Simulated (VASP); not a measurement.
# Cr2N (P-31m) in VASP: notebook

The runs below take Cr2N through relaxation of shape and atoms at fixed volume, with PBEsol.

All numbers are computed with VASP 6.6.1; they aren't measurements. Logs are shortened: lines on timing, memory, paths and dates and some standing lists are left out, and cuts for length are marked.

## Step 1: The cell of the first run

The structure is trigonal, space group P-31m (No. 162). Conventional cell: a = 4.520 Å, b = 4.520 Å, c = 4.181 Å, α = 90.00°, β = 90.00°, γ = 120.00°. Cr (site symmetry m) has 3 N at 1.82 to 1.84 Å within 2.4 Å. N (site symmetry 32) has 6 Cr at 1.84 Å within 2.4 Å. N (site symmetry -3m) has 6 Cr at 1.82 Å within 2.4 Å.

## Step 2: Relaxation of shape and atoms at fixed volume, PBEsol (8.22 Å³/atom)

Input file INCAR:

```
PREC = Accurate
ENCUT = 600
EDIFF = 1E-6
ISMEAR = 0
SIGMA = 0.1
LREAL = F
LASPH = T
NELM = 100
ALGO = Fast
ISIF = 4
LWAVE = F
LCHARG = F
GGA = PS
IBRION = 2
NSW = 50
EDIFFG = -0.01
```

Input file KPOINTS:

```
regular mesh
0
Gamma
  12 12 8
```

Input file POSCAR:

```
Cr2N
1.0
    4.5198696049      0.0000000000      0.0000000000
   -2.2599348025      3.9143218997      0.0000000000
    0.0000000000      0.0000000000      4.1808380691
Cr N
6 3
Direct
    0.3297542515      0.0000000000      0.2483929945
    0.0000000000      0.3297542515      0.2483929945
    0.6702457485      0.6702457485      0.2483929945
    0.0000000000      0.6702457485      0.7516070055
    0.6702457485      0.0000000000      0.7516070055
    0.3297542515      0.3297542515      0.7516070055
    0.3333333333      0.6666666667      0.5000000000
    0.6666666667      0.3333333333      0.5000000000
    0.0000000000      0.0000000000      0.0000000000
```

Potentials or basis: VASP PAW PBE potentials, release 64 (Cr_pv, N).

Launch:

```console
$ cat potpaw_PBE.64/Cr_pv/POTCAR potpaw_PBE.64/N/POTCAR > POTCAR
$ mpirun -np 1 vasp_std > vasp.out
```

OUTCAR:

```text
PREC = Accurate
   ENCUT = 600
   EDIFF = 1E-6
   ISMEAR = 0
   LREAL = F
   LASPH = T
   NELM = 100
   ISIF = 4
   GGA = PS
   IBRION = 2
   NSW = 50
   EDIFFG = -0.01

 ion  position               nearest neighbor table
   1  0.330  0.000  0.248-   9 1.82   7 1.84   8 1.84   4 2.56   6 2.56   4 2.58   6 2.58   3 2.58
                             2 2.58   5 2.59   5 2.61   2 2.62   3 2.62   3 2.62   2 2.62
   2  0.000  0.330  0.248-   9 1.82   8 1.84   7 1.84   6 2.56   5 2.56   6 2.58   5 2.58   1 2.58
                             3 2.58   4 2.59   4 2.61   1 2.62   3 2.62   3 2.62   1 2.62
   3  0.670  0.670  0.248-   9 1.82   7 1.84   8 1.84   4 2.56   5 2.56   4 2.58   5 2.58   1 2.58
                             2 2.58   6 2.59   6 2.61   2 2.62   1 2.62   2 2.62   1 2.62
   4  0.000  0.670  0.752-   9 1.82   7 1.84   8 1.84   3 2.56   1 2.56   3 2.58   1 2.58   5 2.58
                             6 2.58   2 2.59   2 2.61   5 2.62   6 2.62   6 2.62   5 2.62
   5  0.670  0.000  0.752-   9 1.82   8 1.84   7 1.84   2 2.56   3 2.56   2 2.58   3 2.58   6 2.58
                             4 2.58   1 2.59   1 2.61   4 2.62   6 2.62   6 2.62   4 2.62
   6  0.330  0.330  0.752-   9 1.82   8 1.84   7 1.84   2 2.56   1 2.56   2 2.58   1 2.58   5 2.58
                             4 2.58   3 2.59   3 2.61   4 2.62   5 2.62   4 2.62   5 2.62
   7  0.333  0.667  0.500-   4 1.84   1 1.84   5 1.84   2 1.84   3 1.84   6 1.84
   8  0.667  0.333  0.500-   2 1.84   5 1.84   1 1.84   4 1.84   6 1.84   3 1.84
   9  0.000  0.000  0.000-   1 1.82   5 1.82   3 1.82   6 1.82   2 1.82   4 1.82

  LATTYP: Found a hexagonal cell.
 ALAT       =     4.5198696049
 C/A-ratio  =     0.9249908592

  Lattice vectors:

 A1 = (   4.5198696049,   0.0000000000,   0.0000000000)
 A2 = (  -2.2599348025,   3.9143218997,   0.0000000000)
 A3 = (   0.0000000000,   0.0000000000,   4.1808380691)

Analysis of symmetry for initial positions (statically):
=====================================================================
 Subroutine PRICEL returns:
 Original cell was already a primitive cell.

 Routine SETGRP: Setting up the symmetry group for a
 hexagonal supercell.

 Subroutine GETGRP returns: Found 12 space group operations
 (whereof 12 operations were pure point group operations)
 out of a pool of 24 trial point group operations.

The static configuration has the point symmetry D_3d.

Analysis of symmetry for dynamics (positions and initial velocities):
=====================================================================
 Subroutine PRICEL returns:
 Original cell was already a primitive cell.

 Routine SETGRP: Setting up the symmetry group for a
 hexagonal supercell.

 Subroutine GETGRP returns: Found 12 space group operations
 (whereof 12 operations were pure point group operations)
 out of a pool of 24 trial point group operations.

The dynamic configuration has the point symmetry D_3d.

 Subroutine INISYM returns: Found 12 space group operations
 (whereof 12 operations are pure point group operations),
 and found     1 'primitive' translations

----------------------------------------------------------------------------------------

                                     Primitive cell

  volume of cell :      73.9683

  direct lattice vectors                    reciprocal lattice vectors
     4.519869605  0.000000000  0.000000000     0.221245321  0.127736045  0.000000000
    -2.259934803  3.914321900  0.000000000     0.000000000  0.255472091  0.000000000
     0.000000000  0.000000000  4.180838069     0.000000000  0.000000000  0.239186494

  length of vectors
     4.519869605  4.519869605  4.180838069     0.255472091  0.255472091  0.239186494

  position of ions in fractional coordinates (direct lattice)
     0.329754251  0.000000000  0.248392995
     0.000000000  0.329754251  0.248392995
     0.670245749  0.670245749  0.248392995
     0.000000000  0.670245749  0.751607005
     0.670245749  0.000000000  0.751607005
     0.329754251  0.329754251  0.751607005
     0.333333333  0.666666667  0.500000000
[... 48 lines left out ...]
   ISIF   =      4    stress and relaxation
   ISYM   =      2    0-nonsym 1-usesym 2-fastsym
   POTIM  = 0.5000    time-step for ionic-motion
   TEBEG  =    0.0;   TEEND  =   0.0 temperature during run
   PSTRESS=    0.0 pullay stress
   NELECT =      87.0000    total number of electrons
   NUPDOWN=      -1.0000    fix difference up-down
   EMIN   =  10.00;   EMAX   =-10.00  energy-range for DOS
   EFERMI =   0.00;   METHOD = LEGACY
   ISMEAR =     0;   SIGMA  =   0.10  broadening in eV -4-tet -1-fermi 0-gaus
   EFERMI_NEDOS =   21; number of points for ismear=-14 and -15
   IALGO  =     68    algorithm
   IMIX   =      4    mixing-type and parameters
     AMIX     =   0.40;   BMIX     =  1.00
     AMIX_MAG =   1.60;   BMIX_MAG =  1.00
  volume/ion in A,a.u.               =       8.22        55.46
  Fermi-wavevector in a.u.,A,eV,Ry     =   1.728089  3.265614 40.630941  2.986290
  Thomas-Fermi vector in A             =   2.803089
   LORBIT       =      0    0 simple, 1 ext, 2 COOP (PROOUT), +10 PAW based schemes
   GGA     = PS    functional components
   LHFCALC =     F    Hartree Fock is set to
   AEXX    =    0.0000 exact exchange contribution
   IVDW    =     0    specifies the selected vdW correction
   LEPSILON=     F    determine dielectric tensor
   LRPA    =     F    only Hartree local field effects (RPA)
 conjugate gradient relaxation of ions
 non-spin polarized calculation
 RMM-DIIS sequential band-by-band and
 Gauss-broadening in eV      SIGMA  =   0.10
  energy-cutoff  :      600.00
  volume of cell :       73.97
 maximum number of plane-waves:      2490
   NGX = 19   NGY = 19   NGZ = 17

--------------------------------------- Ionic step        1  -------------------------------------------

 number of electron      87.0000026 magnetization

 Free energy of the ion-electron system (eV)
  ---------------------------------------------------
  ext. energy  EPLUGINS =         0.00000000
  ---------------------------------------------------
  free energy    TOTEN  =       -90.53439763 eV

  energy without entropy =      -90.49286353  energy(sigma->0) =      -90.51363058

------------------------ aborting loop because EDIFF is reached ----------------------------------------

  FORCE on cell =-STRESS in cart. coord.  units (eV):
  Direction    XX          YY          ZZ          XY          YZ          ZX
  --------------------------------------------------------------------------------------
  -------------------------------------------------------------------------------------
  Total       25.3280873     25.3280873     25.1602449     -0.0000000     -0.0000000      0.0000000
  in kB      548.6143789    548.6143790    544.9788598     -0.0000000     -0.0000000      0.0000000
  external PRESSURE =     547.4025392 kB  Pullay stress =       0.0000000 kB
[... 243 lines left out ...]
  energy  without entropy=      -90.4951104502  energy(sigma->0) =      -90.51707423

--------------------------------------- Ionic step        7  -------------------------------------------

 number of electron      87.0000010 magnetization

 Free energy of the ion-electron system (eV)
  ---------------------------------------------------
  ext. energy  EPLUGINS =         0.00000000
  ---------------------------------------------------
  free energy    TOTEN  =       -90.53912477 eV

  energy without entropy =      -90.49487081  energy(sigma->0) =      -90.51699779

 E-fermi :  13.2695     XC(G=0): -14.6916

 val. band max:       13.2649143746   @ k =   0.1667   0.0833   0.5000
 cond. band min:      13.2701104313   @ k =   0.4167   0.1667   0.5000
 fundamental gap:      0.0051960567
 Fermi energy:        13.2695325617

 k-point     1 :       0.0000    0.0000    0.0000
  band No.  band energies     occupation
      1     -31.0042      2.00000
      2     -30.5025      2.00000
      3     -30.4405      2.00000
      4     -30.4405      2.00000
      5     -30.4066      2.00000
      6     -30.4066      2.00000
[... 1309 lines left out ...]
     51      14.9880      0.00000
     52      15.1203      0.00000

 [... further k-points ...]
[... 5 lines left out ...]
  --------------------------------------------------------------------------------------
  -------------------------------------------------------------------------------------
  Total       24.9813382     24.9813382     25.0925491     -0.0000000     -0.0000000     -0.0000000
  in kB      541.1036844    541.1036844    543.5125484     -0.0000000     -0.0000000     -0.0000000
  external PRESSURE =     541.9066391 kB  Pullay stress =       0.0000000 kB
[... 24 lines left out ...]
  FREE ENERGIE OF THE ION-ELECTRON SYSTEM (eV)
  ---------------------------------------------------
  free  energy   TOTEN  =       -90.5391247719 eV

  energy  without entropy=      -90.4948708120  energy(sigma->0) =      -90.51699779

 reached required accuracy - stopping structural energy minimisation
```

Wall time 78 min (1 thread of Oxide Virtual Turin-like, shared host); peak memory 0.51 GiB.

Results:

| Item | Value |
| --- | --- |
| Free energy | -90.5391 eV |
| Energy gained by relaxing | 0.5 meV/atom |
| Ionic steps | 7 |
| Pressure after relaxing | 54.2 GPa |
| Largest force after relaxing | 0.004 eV/Å |
| Band gap on the k mesh | zero (an odd number of electrons rules out a gap without spin polarisation) |

Forces on the atoms (eV/Å):
```
Cr  -0.001  0.000  0.004
Cr   0.001 -0.001  0.004
Cr   0.001  0.001  0.004
Cr  -0.001  0.001 -0.004
Cr   0.001  0.000 -0.004
Cr  -0.001 -0.001 -0.004
N    0.000  0.000  0.000
N    0.000  0.000  0.000
N    0.000  0.000  0.000
```

Stress tensor (GPa, compression positive):
```
54.11  0.00  0.00
 0.00 54.11  0.00
 0.00  0.00 54.35
```

The path:
| step | energy change (eV) | largest force (eV/Å) | pressure (GPa) | volume (Å³) |
| --- | --- | --- | --- | --- |
| 1 | 0.0000 | 0.1545 | 54.74 | 73.97 |
| 2 | -0.0032 | 0.1307 | 54.30 | 73.97 |
| 3 | -0.0032 | 0.1188 | 54.38 | 73.97 |
| 4 | -0.0044 | 0.0651 | 54.19 | 73.97 |
| 5 | -0.0046 | 0.0120 | 54.25 | 73.97 |
| 6 | -0.0046 | 0.0151 | 54.24 | 73.97 |
| 7 | -0.0047 | 0.0045 | 54.19 | 73.97 |

Final structure:
```yaml
crystal:
  lattice:
    - [4.51950, 0.00000, 0.00000]
    - [-2.25975, 3.91400, 0.00000]
    - [0.00000, 0.00000, 4.18152]
  atoms:
    - { symbol: Cr, position: [0.33144, 0.00000, 0.24630] }
    - { symbol: Cr, position: [0.00000, 0.33144, 0.24630] }
    - { symbol: Cr, position: [0.66856, 0.66856, 0.24630] }
    - { symbol: Cr, position: [0.00000, 0.66856, 0.75370] }
    - { symbol: Cr, position: [0.66856, 0.00000, 0.75370] }
    - { symbol: Cr, position: [0.33144, 0.33144, 0.75370] }
    - { symbol: N, position: [0.33333, 0.66667, 0.50000] }
    - { symbol: N, position: [0.66667, 0.33333, 0.50000] }
    - { symbol: N, position: [0.00000, 0.00000, 0.00000] }
```

Caveat: the PAW data sets were made with another functional, which shifts forces and pressure a little; the run has no spin polarisation. With open d or f shells a metallic result of PBEsol can be an artefact of self-interaction; +U or a hybrid may open a gap.

## Step 3: Relaxation of shape and atoms at fixed volume, PBEsol (8.50 Å³/atom)

This run uses another cell than the first one, of 8.50 Å³/atom.

Input file INCAR:

```
SYSTEM = Cr2N
ALGO = Fast ; EDIFF = 1E-6
EDIFFG = -0.01 ; ENCUT = 600
GGA = PS ; IBRION = 2
ISIF = 4 ; ISMEAR = 0
LASPH = .True. ; LCHARG = .False.
LREAL = .False. ; LWAVE = .False.
NELM = 100 ; NSW = 50
PREC = Accurate ; SIGMA = 0.1
```

Input file KPOINTS:

```
k-points
0
Gamma
  12 12 8
  0 0 0
```

Input file POSCAR:

```
Cr2N
1.0
    4.5726321410      0.0000000000      0.0000000000
   -2.2863160705      3.9600155963      0.0000000000
    0.0000000000      0.0000000000      4.2241696271
Cr N
6 3
Direct
    0.3285690715      0.0000000000      0.2499953891
    0.0000000000      0.3285690715      0.2499953891
    0.6714309285      0.6714309285      0.2499953891
    0.0000000000      0.6714309285      0.7500046109
    0.6714309285      0.0000000000      0.7500046109
    0.3285690715      0.3285690715      0.7500046109
    0.3333333333      0.6666666667      0.5000000000
    0.6666666667      0.3333333333      0.5000000000
    0.0000000000      0.0000000000      0.0000000000
```

Potentials or basis: VASP PAW PBE potentials, release 64 (Cr_pv, N).

Launch:

```console
$ cat potpaw_PBE.64/Cr_pv/POTCAR potpaw_PBE.64/N/POTCAR > POTCAR
$ mpirun -np 1 vasp_std > vasp.out
```

Run time: 1.6 h. Hardware: 1 thread of Oxide Virtual Turin-like, shared host; peak memory 0.54 GiB.

Results (log left out):

- Free energy: -91.2595 eV
- Energy gained by relaxing: 0.5 meV/atom
- Ionic steps: 7
- Pressure after relaxing: 37.2 GPa
- Largest force after relaxing: 0.004 eV/Å
- Band gap on the k mesh: zero (an odd number of electrons rules out a gap without spin polarisation)

Forces on the atoms (eV/Å):
```
Cr  -0.002  0.000  0.003
Cr   0.001 -0.002  0.003
Cr   0.001  0.002  0.003
Cr  -0.001  0.002 -0.003
Cr   0.002  0.000 -0.003
Cr  -0.001 -0.002 -0.003
N    0.000  0.000  0.000
N    0.000  0.000  0.000
N    0.000  0.000  0.000
```

Stress tensor (GPa, compression positive):
```
37.12  0.00  0.00
 0.00 37.12  0.00
 0.00  0.00 37.25
```

Step by step:
```csv
step,energy change (eV),largest force (eV/Å),pressure (GPa),volume (Å³)
1,0.0000,0.1478,37.66,76.49
2,-0.0033,0.1047,37.30,76.49
3,-0.0033,0.1042,37.30,76.49
4,-0.0041,0.0595,37.16,76.49
5,-0.0044,0.0109,37.21,76.49
6,-0.0044,0.0135,37.19,76.49
7,-0.0044,0.0037,37.16,76.49
```

Final structure:
```cif
data_structure
_symmetry_space_group_name_H-M 'P 1'
_symmetry_Int_Tables_number 1
_cell_length_a 4.5733
_cell_length_b 4.5733
_cell_length_c 4.2229
_cell_angle_alpha 90.000
_cell_angle_beta 90.000
_cell_angle_gamma 120.000
_cell_volume 76.49
loop_
_atom_site_label
_atom_site_type_symbol
_atom_site_fract_x
_atom_site_fract_y
_atom_site_fract_z
_atom_site_occupancy
Cr1 Cr 0.33013 0.00000 0.24801 1
Cr2 Cr 0.00000 0.33013 0.24801 1
Cr3 Cr 0.66987 0.66987 0.24801 1
Cr4 Cr 0.00000 0.66987 0.75199 1
Cr5 Cr 0.66987 0.00000 0.75199 1
Cr6 Cr 0.33013 0.33013 0.75199 1
N1 N 0.33333 0.66667 0.50000 1
N2 N 0.66667 0.33333 0.50000 1
N3 N 0.00000 0.00000 0.00000 1
```

Levels at points of the mesh, in eV from the Fermi level:
| k point | band 40 | band 41 | band 42 | band 43 | band 44 | band 45 | band 46 | band 47 | band 48 | band 49 |
| --- | --- | --- | --- | --- | --- | --- | --- | --- | --- | --- |
| (0.00, 0.00, 0.00) | -1.15 | -1.12 | -1.12 | -0.72 | -0.72 | -0.49 | 0.91 | 0.91 | 1.03 | 1.06 |
| (0.50, 0.00, 0.00) | -0.45 | -0.41 | -0.37 | -0.31 | 0.42 | 0.47 | 0.57 | 0.68 | 0.78 | 1.30 |
| (0.00, 0.00, 0.50) | -2.00 | -1.56 | -0.31 | -0.21 | -0.21 | 0.46 | 0.46 | 0.53 | 0.53 | 0.82 |
| (0.50, 0.00, 0.50) | -1.10 | -0.81 | -0.73 | -0.64 | -0.24 | 0.00 | 0.73 | 0.77 | 0.90 | 1.03 |

Caveat: the PAW data sets were made with another functional, which shifts forces and pressure a little; the run has no spin polarisation. Spin polarisation is off, so any magnetic state and its effect on volume and gap are missing.

## Step 4: Relaxation of shape and atoms at fixed volume, PBEsol (8.78 Å³/atom)

This run uses another cell than the first one, of 8.78 Å³/atom.

Input file INCAR:

```
SYSTEM = Cr2N
ALGO = Fast
EDIFF = 1E-6
EDIFFG = -0.01
ENCUT = 600
GGA = PS
IBRION = 2
ISIF = 4
ISMEAR = 0
LASPH = .TRUE.
LCHARG = .FALSE.
LREAL = .FALSE.
LWAVE = .FALSE.
NELM = 80
NSW = 50
PREC = Accurate
SIGMA = 0.1
```

Input file KPOINTS:

```
k-points
0
G
  12 12 8
  0 0 0
```

Input file POSCAR:

```
Cr2N
1.0
    4.6233742914      0.0000000000      0.0000000000
   -2.3116871457      4.0039595875      0.0000000000
    0.0000000000      0.0000000000      4.2681751474
Cr N
6 3
Direct
    0.3273759509      0.0000000000      0.2516632922
    0.0000000000      0.3273759509      0.2516632922
    0.6726240491      0.6726240491      0.2516632922
    0.0000000000      0.6726240491      0.7483367078
    0.6726240491      0.0000000000      0.7483367078
    0.3273759509      0.3273759509      0.7483367078
    0.3333333333      0.6666666667      0.5000000000
    0.6666666667      0.3333333333      0.5000000000
    0.0000000000      0.0000000000      0.0000000000
```

Launch:

```console
$ cat potpaw_PBE.64/Cr_pv/POTCAR potpaw_PBE.64/N/POTCAR > POTCAR
$ mpirun -np 1 vasp_std > vasp.out
```

Run time: 49 min. Hardware: 1 thread of Oxide Virtual Turin-like, shared host; peak memory 0.55 GiB.

It converged, with:

* Free energy: -91.7327 eV
* Energy gained by relaxing: 0.5 meV/atom
* Ionic steps: 5
* Pressure after relaxing: 22.8 GPa
* Largest force after relaxing: 0.008 eV/Å
* Band gap on the k mesh: zero (an odd number of electrons rules out a gap without spin polarisation)

Forces in eV/Å, atoms in the order of the input:
```
Cr   0.000  0.000 -0.008
Cr   0.000  0.000 -0.008
Cr   0.000  0.000 -0.008
Cr   0.000  0.000  0.008
Cr   0.000  0.000  0.008
Cr   0.000  0.000  0.008
N    0.000  0.000  0.000
N    0.000  0.000  0.000
N    0.000  0.000  0.000
```

Step by step:
| step | energy change (eV) | largest force (eV/Å) | pressure (GPa) | volume (Å³) |
| --- | --- | --- | --- | --- |
| 1 | 0.0000 | 0.1400 | 23.54 | 79.01 |
| 2 | -0.0035 | 0.0762 | 22.89 | 79.01 |
| 3 | -0.0036 | 0.0870 | 22.82 | 79.01 |
| 4 | -0.0041 | 0.0593 | 22.72 | 79.01 |
| 5 | -0.0043 | 0.0085 | 22.77 | 79.01 |

Final structure:
```
Cr N
1.0
     4.62495    0.00000    0.00000
    -2.31248    4.00532    0.00000
     0.00000    0.00000    4.26527
Cr N
6 3
Direct
  0.32881 0.00000 0.24982
  0.00000 0.32881 0.24982
  0.67119 0.67119 0.24982
  0.00000 0.67119 0.75018
  0.67119 0.00000 0.75018
  0.32881 0.32881 0.75018
  0.33333 0.66667 0.50000
  0.66667 0.33333 0.50000
  0.00000 0.00000 0.00000
```

Levels at points of the mesh, in eV from the Fermi level:
| k point | band 40 | band 41 | band 42 | band 43 | band 44 | band 45 | band 46 | band 47 | band 48 | band 49 |
| --- | --- | --- | --- | --- | --- | --- | --- | --- | --- | --- |
| (0.00, 0.00, 0.00) | -1.09 | -1.04 | -1.04 | -0.69 | -0.69 | -0.46 | 0.89 | 0.89 | 0.99 | 0.99 |
| (0.50, 0.00, 0.00) | -0.44 | -0.41 | -0.36 | -0.28 | 0.42 | 0.43 | 0.53 | 0.66 | 0.71 | 1.24 |
| (0.00, 0.00, 0.50) | -1.91 | -1.50 | -0.31 | -0.26 | -0.26 | 0.45 | 0.45 | 0.47 | 0.47 | 0.82 |
| (0.50, 0.00, 0.50) | -1.04 | -0.80 | -0.73 | -0.61 | -0.20 | 0.07 | 0.69 | 0.71 | 0.90 | 0.96 |

Caveat: the PAW data sets were made with another functional, which shifts forces and pressure a little; the run has no spin polarisation.

## Step 5: Overview

```csv
cell,gap on the mesh (eV),pressure (GPa)
"relaxed from a = 4.520, b = 4.520, c = 4.181 Å, angles 90.0, 90.0, 120.0°, 9 atoms, atomic positions A",none,54.2
"relaxed from a = 4.573, b = 4.573, c = 4.224 Å, angles 90.0, 90.0, 120.0°, 9 atoms, atomic positions B",none,37.2
"relaxed from a = 4.623, b = 4.623, c = 4.268 Å, angles 90.0, 90.0, 120.0°, 9 atoms, atomic positions C",none,22.8
```

Alike in all rows: task relaxation of shape and atoms at fixed volume; level PBEsol; potentials or basis VASP PAW PBE potentials, release 64 (Cr_pv, N); no spin polarisation; k mesh 12 × 12 × 8; cutoff (eV) 600; smearing gaussian 0.1 eV.

Caveats: the PAW data sets were made with another functional, which shifts forces and pressure a little; the run has no spin polarisation.

Absolute energies hang on the potentials; compare differences alone.
